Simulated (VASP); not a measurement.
# G0W0 gap of ZrS2 against strain, part 2 of 5

How does the quasiparticle gap of ZrS2 follow strain, and does the starting functional get the slope right? The cell is of the CdI2 type, one of the forms listed for this formula. The start is a cell from a database of measured crystal structures.

VASP 6.6.1, plane waves and PAW; the level of theory is named at each step.

So far. Step 2 (Relaxation): At PBE, with these data sets, the largest force is down to 5.5e-4 eV/Å.

### Step 3. Ground state

This step: PBE; plane waves and PAW (Zr_sv_GW, S_GW) (VASP 6.6.1).

The orbitals come from a self-consistent PBE run with a tight EDIFF and a narrow smearing. KPOINTS_OPT adds the bands along a path, which shows whether the mesh holds the band edges.

Input file INCAR:

```
SYSTEM = ZrS2
PREC = Accurate
ENCUT = 370
EDIFF = 1E-08
NELM = 100
ISMEAR = 0
SIGMA = 0.01
LREAL = .FALSE.
ALGO = Normal
GGA = PE
NBANDS = 18
LASPH = .TRUE.
LORBIT = 11
LWAVE = .TRUE.
LCHARG = .FALSE.
KPAR = 8
```

Input file POSCAR:

```
ZrS2
1.0
    3.6299990406      0.0000000000      0.0000000000
   -1.8149995203      3.1436713848      0.0000000000
    0.0000000000      0.0000000000      5.8500000000
Zr S
1 2
Direct
    0.0000000000      0.0000000000      0.0000000000
    0.6666666667      0.3333333333      0.7494213468
    0.3333333333      0.6666666667      0.2505786532
```

Input file KPOINTS:

```
Automatic mesh
0
Gamma
6 6 4
0 0 0
```

Input file KPOINTS_OPT:

```
Line mode
12
Line-mode
Reciprocal
  0.00000000   0.00000000   0.00000000 GAMMA
  0.50000000   0.00000000   0.00000000 M

  0.50000000   0.00000000   0.00000000 M
  0.33333333   0.33333333   0.00000000 K

  0.33333333   0.33333333   0.00000000 K
  0.00000000   0.00000000   0.00000000 GAMMA

  0.00000000   0.00000000   0.00000000 GAMMA
  0.00000000   0.00000000   0.50000000 A

  0.00000000   0.00000000   0.50000000 A
  0.50000000   0.00000000   0.50000000 L

  0.50000000   0.00000000   0.50000000 L
  0.33333333   0.33333333   0.50000000 H

  0.33333333   0.33333333   0.50000000 H
  0.00000000   0.00000000   0.50000000 A

  0.50000000   0.00000000   0.50000000 L
  0.50000000   0.00000000   0.00000000 M

  0.33333333   0.33333333   0.00000000 K
  0.33333333   0.33333333   0.50000000 H
```

The projector-augmented-wave data sets are Zr_sv_GW and S_GW (PBE family, release 64).

Command:

```console
$ mpirun -np 8 vasp_std
```

The log of the run:

```text
[banner, memory and clock lines left out]
running    8 mpi-ranks, on    1 nodes
 distrk:  each k-point on    1 cores,    8 groups
 distr:  one band on    1 cores,    1 groups

 POSCAR found type information on POSCAR ZrS
 POSCAR found :  2 types and       3 ions
 [... a notice as in an earlier step ...]

 LDA part: xc-table for (Slater+PW92), standard interpolation
 POSCAR, INCAR and KPOINTS ok, starting setup
 FFT: planning ... GRIDC
 FFT: planning ... GRID_SOFT
 FFT: planning ... GRID
 WAVECAR not read
 entering main loop
       N       E                     dE             d eps       ncg     rms          rms(c)
DAV:   1     0.137362268944E+03    0.13736E+03   -0.98323E+03   864   0.950E+02
DAV:   2    -0.152966683427E+02   -0.15266E+03   -0.14975E+03  1354   0.278E+02
DAV:   3    -0.262248426870E+02   -0.10928E+02   -0.10900E+02  1144   0.734E+01
DAV:   4    -0.265589409059E+02   -0.33410E+00   -0.33395E+00  1468   0.147E+01
DAV:   5    -0.265622016360E+02   -0.32607E-02   -0.32605E-02  1202   0.122E+00    0.748E+00
DAV:   6    -0.232131737815E+02    0.33490E+01   -0.10248E+01  1146   0.170E+01    0.280E+00
DAV:   7    -0.231242648717E+02    0.88909E-01   -0.97880E-01  1106   0.603E+00    0.161E+00
DAV:   8    -0.231121547806E+02    0.12110E-01   -0.12817E-01  1272   0.226E+00    0.553E-01
DAV:   9    -0.231143446980E+02   -0.21899E-02   -0.22305E-02  1180   0.972E-01    0.172E-01
DAV:  10    -0.231141215183E+02    0.22318E-03   -0.51691E-03  1330   0.431E-01    0.655E-02
DAV:  11    -0.231140703609E+02    0.51157E-04   -0.88247E-04  1212   0.185E-01    0.201E-02
DAV:  12    -0.231140683218E+02    0.20391E-05   -0.10576E-04  1100   0.645E-02    0.616E-03
DAV:  13    -0.231140706549E+02   -0.23331E-05   -0.11001E-05  1304   0.214E-02    0.384E-03
DAV:  14    -0.231140701013E+02    0.55358E-06   -0.40757E-06  1184   0.116E-02    0.537E-04
DAV:  15    -0.231140701744E+02   -0.73072E-07   -0.28078E-07  1194   0.389E-03    0.184E-04
DAV:  16    -0.231140701897E+02   -0.15278E-07   -0.20516E-08  1080   0.104E-03    0.780E-05
DAV:  17    -0.231140701892E+02    0.47703E-09   -0.21665E-09   594   0.338E-04
   1 F= -.23114070E+02 E0= -.23114070E+02  d E =-.105883-165
 Start KPOINTS_OPT (optional k-point list driver)
k-point batch [1-24\108]
       N       E                     dE             ncg
DAV:   1    -0.137966654279E+04   -0.13702E+05      864
DAV:   2    -0.499090186384E+04   -0.36112E+04     1292
DAV:   3    -0.524582465654E+04   -0.25492E+03     1182
DAV:   4    -0.525425476482E+04   -0.84301E+01     1414
DAV:   5    -0.525433587411E+04   -0.81109E-01     1252
DAV:   6    -0.525433873092E+04   -0.28568E-02     1414
DAV:   7    -0.525433875709E+04   -0.26164E-04     1252
DAV:   8    -0.525433875800E+04   -0.91576E-06     1390
DAV:   9    -0.525433875801E+04   -0.88585E-08     1108
[...]
k-point batch [97-108\108]
       N       E                     dE             ncg
DAV:   1     0.795668322632E+04   -0.10121E+05      432
DAV:   2     0.623000765542E+04   -0.17267E+04      630
DAV:   3     0.611172899935E+04   -0.11828E+03      600
DAV:   4     0.610759798968E+04   -0.41310E+01      662
DAV:   5     0.610755248847E+04   -0.45501E-01      612
DAV:   6     0.610755090117E+04   -0.15873E-02      688
DAV:   7     0.610755088934E+04   -0.11836E-04      600
DAV:   8     0.610755088897E+04   -0.37015E-06      688
DAV:   9     0.610755088896E+04   -0.32805E-08      506
 writing wavefunctions
```

The job ended after 16 s (8 MPI ranks of Intel Xeon Platinum 8488C (Sapphire Rapids), shared host; peak memory 1.6 GiB).

Parts of OUTCAR (step 3):

```text
The static configuration has the point symmetry D_3d.

 Found     24 irreducible k-points:

   k-points           NKPTS =     24   k-points in BZ     NKDIM =     24   number of bands    NBANDS=     18

   ENCUT  =  370.0 eV  27.19 Ry    5.21 a.u.   5.69  5.69  9.18*2*pi/ulx,y,z

   NELECT =      24.0000    total number of electrons

 E-fermi :   5.0747

 k-point     1 :       0.0000    0.0000    0.0000
  band No.  band energies     occupation
    ...
      8       2.0768      2.00000
      9       2.0768      2.00000
     10       4.7790      2.00000
     11       4.7790      2.00000
     12       4.8818      2.00000
     13       6.4255      0.00000
     14       6.4255      0.00000
     15       7.0970      0.00000
     16       9.6952      0.00000
     17       9.6952      0.00000
    ...

 k-point     2 :       0.1667    0.0000    0.0000
  band No.  band energies     occupation
    ...
      8       1.8375      2.00000
      9       2.2323      2.00000
     10       3.2863      2.00000
     11       4.1610      2.00000
     12       4.7641      2.00000
     13       6.4181      0.00000
     14       7.1434      0.00000
     15       7.4375      0.00000
     16       9.4498      0.00000
     17       9.7181      0.00000
    ...

  Total        1.2152355      1.2152355      0.7966077     -0.0000000      0.0000000     -0.0000000
  in kB       29.1656396     29.1656396     19.1185777     -0.0000000      0.0000000     -0.0000000
  external PRESSURE =      25.8166190 kB  Pullay stress =       0.0000000 kB

  energy-cutoff  :      370.00
  volume of cell :       66.76
      direct lattice vectors                 reciprocal lattice vectors
     3.629999041  0.000000000  0.000000000     0.275482166  0.159049703  0.000000000
    -1.814999520  3.143671385  0.000000000     0.000000000  0.318099406  0.000000000
     0.000000000  0.000000000  5.850000000     0.000000000  0.000000000  0.170940171

 POSITION                                       TOTAL-FORCE (eV/Angst)
 -----------------------------------------------------------------------------------
      0.00000      0.00000      0.00000         0.000000      0.000000      0.000000
      1.81500      1.04789      4.38411         0.000000     -0.000000      0.006840
     -0.00000      2.09578      1.46589        -0.000000      0.000000     -0.006840
 -----------------------------------------------------------------------------------
    total drift:                               -0.000000      0.000000      0.000000

  FREE ENERGIE OF THE ION-ELECTRON SYSTEM (eV)
  ---------------------------------------------------
  free  energy   TOTEN  =       -23.1140701892 eV

  energy  without entropy=      -23.1140701892  energy(sigma->0) =      -23.11407019

 total charge
# of ion       s       p       d       f       tot
--------------------------------------------------
    1        2.415   5.779   0.991   0.018   9.204
    2        1.333   2.379   0.029   0.000   3.742
    3        1.333   2.379   0.029   0.000   3.742
--------------------------------------------------
tot          5.080  10.538   1.050   0.018  16.687

[... 3 parts as in an earlier step ...]

[... 7 further parts left out ...]
```

This step gave:

```yaml
free_energy_toten: -23.11 eV
fermi_energy: 5.075 eV
pressure: 2.582 GPa
least_gap_on_mesh_and_path: 0.7685 eV
least_direct_gap_on_mesh_and_path: 1.544 eV
```

The highest empty bands on the path are converged less tightly, to about 0.1 eV. The electronic bands at the labelled points (eV, zero at the valence-band top; v1 is the highest filled band, c1 the lowest empty one):

```
          point     v4     v3     v2     v1    c1    c2    c3    c4
              Γ  -2.81  -0.11  -0.11  -0.01  1.54  1.54  2.21  4.81
0.45 of the way  -2.57  -2.35  -0.98  -0.40  1.39  2.57  2.81  4.80
              M  -2.61  -2.53  -1.97  -1.27  0.98  3.33  3.68  5.72
0.45 of the way  -2.48  -2.25  -2.15  -1.67  1.68  3.23  3.41  5.08
              K  -3.49  -2.18  -2.18  -1.51  2.25  3.18  3.18  4.97
0.45 of the way  -3.19  -2.35  -1.90  -0.76  1.81  2.47  3.45  4.36
              Γ  -2.81  -0.11  -0.11  -0.01  1.54  1.54  2.21  4.81
0.45 of the way  -2.79  -0.79  -0.18  -0.18  1.52  1.52  2.47  4.98
              A  -2.77  -1.96  -0.27  -0.27  1.50  1.50  2.64  5.24
0.55 of the way  -2.57  -2.18  -1.05  -0.87  1.20  2.85  3.28  4.60
              L  -2.70  -2.43  -0.96  -0.82  0.77  3.32  3.67  5.16
0.45 of the way  -2.55  -2.40  -1.72  -1.12  1.38  3.22  3.36  4.91
              H  -3.13  -2.14  -1.90  -1.90  2.36  2.80  2.80  5.65
0.55 of the way  -2.59  -1.87  -1.63  -0.83  1.99  2.03  3.49  4.55
              A  -2.77  -1.96  -0.27  -0.27  1.50  1.50  2.64  5.24
      jump to L  -2.70  -2.43  -0.96  -0.82  0.77  3.32  3.67  5.16
0.45 of the way  -2.64  -2.40  -1.29  -1.09  0.89  3.32  3.67  5.38
              M  -2.61  -2.53  -1.97  -1.27  0.98  3.33  3.68  5.72
      jump to K  -3.49  -2.18  -2.18  -1.51  2.25  3.18  3.18  4.97
0.45 of the way  -3.41  -2.06  -2.06  -1.75  2.30  3.00  3.00  5.25
              H  -3.13  -2.14  -1.90  -1.90  2.36  2.80  2.80  5.65
```

Of the projections kept (Zr, S), the largest for each band there; the rest of the weight can lie on other orbitals:

```
point      v4      v3      v2      v1       c1       c2       c3       c4
    Γ  S 0.63  S 0.97  S 0.97  S 0.98  Zr 0.92  Zr 0.92  Zr 0.81  Zr 0.53
    M  S 0.70  S 0.66  S 0.94  S 0.94  Zr 0.68  Zr 0.99  Zr 0.92  Zr 0.62
    K  S 0.75  S 0.80  S 0.80  S 0.92  Zr 0.91  Zr 0.71  Zr 0.71  Zr 0.76
    Γ  S 0.63  S 0.97  S 0.97  S 0.98  Zr 0.92  Zr 0.92  Zr 0.81  Zr 0.53
    A  S 0.62  S 0.98  S 0.97  S 0.97  Zr 0.92  Zr 0.92  Zr 0.71  Zr 0.53
    L  S 0.68  S 0.73  S 0.94  S 0.95  Zr 0.77  Zr 0.99  Zr 0.93  Zr 0.65
```

The electronic bands as a text plot (rows in eV, shown from -4.6 to 4.3 only):

```
    4.2 |                            +
    3.8 |       ++                        ++             ++++
    3.4 |     ++++++  ++++            +++++++    +++++   ++++
    3.0 |    +++   +++++  ++         + ++    ++ +     +      +++
    2.7 |   ++          ++  +    ++++ +        ++      ++       +
    2.3 |+++        ++++  ++ ++++    +        +++++          ++++
    1.9 | ++       +    +++++       +        +   ++++++
    1.5 |++++     +          +++++++++                +++
    1.2 |    +++++                    ++    +               +
    0.8 |                               ++++             +++
    0.4 |
    0.0 |***                ****
   -0.3 |** *             ** * ******                  **
   -0.7 | ** *           *  *   *   ** *  **       ** *
   -1.1 |  ****         *  *         ********     *  **  ***
   -1.5 |     **** *****  * *    *  *       **   *  ***   * **
   -1.8 |      ****      * *      ** *       ********* **  ** ***
   -2.2 |   *     *********           ****    *****          ** *
   -2.6 |  *********    *  **      ***********   * ***** ****
   -2.9 |*** **** *    ** ********** **       ***    * **  **
   -3.3 |   ***    ********       ***  *  ***      ** *****  ****
   -3.7 |    *      ***** *          ** **   *********       ****
   -4.1 |   * *    *       **   **     **    *
   -4.4 |***   ****          ***         ****            ****
         Γ      M    K        Γ   A       L    H       A|L M|K  H
```

The cell has a gap of 0.769 eV on mesh and path and a pressure of +2.6 GPa, which holds the misfit of the given cell and coordinates with this functional, and any error of cutoff, mesh and data sets. Spin-orbit coupling is left out, which can shift or reorder these edges.

### Step 4. Empty bands

The next step needs empty bands that the ground-state run didn't converge, so the Hamiltonian is diagonalised exactly for NBANDS bands, in a single step. LOPTICS writes the k-derivatives of the orbitals (WAVEDER), which give the long-wavelength limit of the screening.

Input file INCAR:

```
SYSTEM = ZrS2
PREC = Accurate
ENCUT = 370
ISMEAR = 0
SIGMA = 0.01
LREAL = .FALSE.
GGA = PE
NBANDS = 280
LASPH = .TRUE.
ALGO = Exact
NELM = 1
LWAVE = .TRUE.
LCHARG = .FALSE.
LOPTICS = .TRUE.
NEDOS = 1000
CSHIFT = 0.1
```

POSCAR is that of step 3.

KPOINTS is that of step 3.

Command:

```console
$ mpirun -np 8 vasp_std
```

The log of the run:

```text
[banner, memory and clock lines left out]
running    8 mpi-ranks, on    1 nodes
 distrk:  each k-point on    8 cores,    1 groups
 distr:  one band on    1 cores,    8 groups

 POSCAR found type information on POSCAR ZrS
 POSCAR found :  2 types and       3 ions
 [... a notice as in an earlier step ...]

 LDA part: xc-table for (Slater+PW92), standard interpolation
 found WAVECAR, reading the header
  number of bands has changed, file:    18 present:   280
  trying to continue reading WAVECAR, but it might fail
 POSCAR, INCAR and KPOINTS ok, starting setup
 FFT: planning ... GRIDC
 FFT: planning ... GRID_SOFT
 FFT: planning ... GRID
 reading WAVECAR
 random initialization beyond band           18
 the WAVECAR file was read successfully
 initial charge from wavefunction
 entering main loop
       N       E                     dE             d eps       ncg     rms          rms(c)
DIA:   1    -0.231140701859E+02   -0.23114E+02    0.00000E+00     0   0.000E+00
   1 F= -.23114070E+02 E0= -.23114070E+02  d E =-.123214E-52
 writing wavefunctions
 optical routines
 imaginary and real dielectric function
 recalculating local potential from charge density
 direction            1
 direction            2
 direction            3
```

Wall time 17 s (8 MPI ranks); peak memory 1.8 GiB; 2 min of CPU time.

From OUTCAR (step 4):

```text
The static configuration has the point symmetry D_3d.

 Found     24 irreducible k-points:

   k-points           NKPTS =     24   k-points in BZ     NKDIM =     24   number of bands    NBANDS=    280

   NELECT =      24.0000    total number of electrons

 E-fermi :   4.9875

 k-point     1 :       0.0000    0.0000    0.0000
  band No.  band energies     occupation
    ...
      8       2.0768      2.00000
      9       2.0768      2.00000
     10       4.7790      2.00000
     11       4.7790      2.00000
     12       4.8818      2.00000
     13       6.4256      0.00000
     14       6.4256      0.00000
     15       7.0971      0.00000
     16       9.6952      0.00000
     17       9.6952      0.00000
    ...

 k-point     2 :       0.1667    0.0000    0.0000
  band No.  band energies     occupation
    ...
      8       1.8375      2.00000
      9       2.2323      2.00000
     10       3.2863      2.00000
     11       4.1610      2.00000
     12       4.7640      2.00000
     13       6.4182      0.00000
     14       7.1434      0.00000
     15       7.4376      0.00000
     16       9.4499      0.00000
     17       9.7181      0.00000
    ...

  Total        1.2152711      1.2152711      0.7957878      0.0000000      0.0000000     -0.0000000
  in kB       29.1664955     29.1664955     19.0988983      0.0000000      0.0000000     -0.0000000
  external PRESSURE =      25.8106298 kB  Pullay stress =       0.0000000 kB

 POSITION                                       TOTAL-FORCE (eV/Angst)
 -----------------------------------------------------------------------------------
      0.00000      0.00000      0.00000        -0.000000      0.000000      0.000000
      1.81500      1.04789      4.38411        -0.000000      0.000000      0.006771
     -0.00000      2.09578      1.46589         0.000000     -0.000000     -0.006771
 -----------------------------------------------------------------------------------
    total drift:                               -0.000000      0.000000      0.000000

  FREE ENERGIE OF THE ION-ELECTRON SYSTEM (eV)
  ---------------------------------------------------
  free  energy   TOTEN  =       -23.1140701859 eV

  energy  without entropy=      -23.1140701859  energy(sigma->0) =      -23.11407019

 plasma frequency squared (from intraband transitions) (eV^2)
  --------------------------------------------------------------------------------------
       0.000       0.000       0.000
       0.000       0.000       0.000
       0.000       0.000       0.000

[... 7 parts as in an earlier step ...]

[... 5 further parts left out ...]
```

The gap is read on the k-mesh alone, so it is an upper bound where the band edges lie off the mesh.

A gap read on the k-mesh alone can miss the band edges.

This step gave:

```
gap on the k-mesh              : 0.7759 eV
least direct gap on the k-mesh : 1.544 eV
```

WAVECAR now holds 280 bands for 24 electrons. Its independent-particle dielectric tensor has xx, yy, zz = 14.8, 14.8, 9.1 on this mesh, which isn't tested for convergence in mesh or bands and lacks local fields.

(Continued in part 3 of 5.)

[Lines on the potential files, build, host, timing and source positions are cut from VASP's logs without a mark.]

[Logs are printed without paths, hosts, clocks, repeated set-up lines and the standing remarks that a program may print on its own settings, such as how far it seeks lower states.]

[Hosts, paths, dates, database ids (printed as entryN), source tags and the programs' standing remarks are cut or masked in the printed files.]

[Pressures printed for these runs are not shown converged in the cutoff: they can be off by several GPa and have the wrong sign.]

[In band tables of VASP the shares of atoms and orbitals are scaled to a sum of 1 inside the atoms' spheres.]
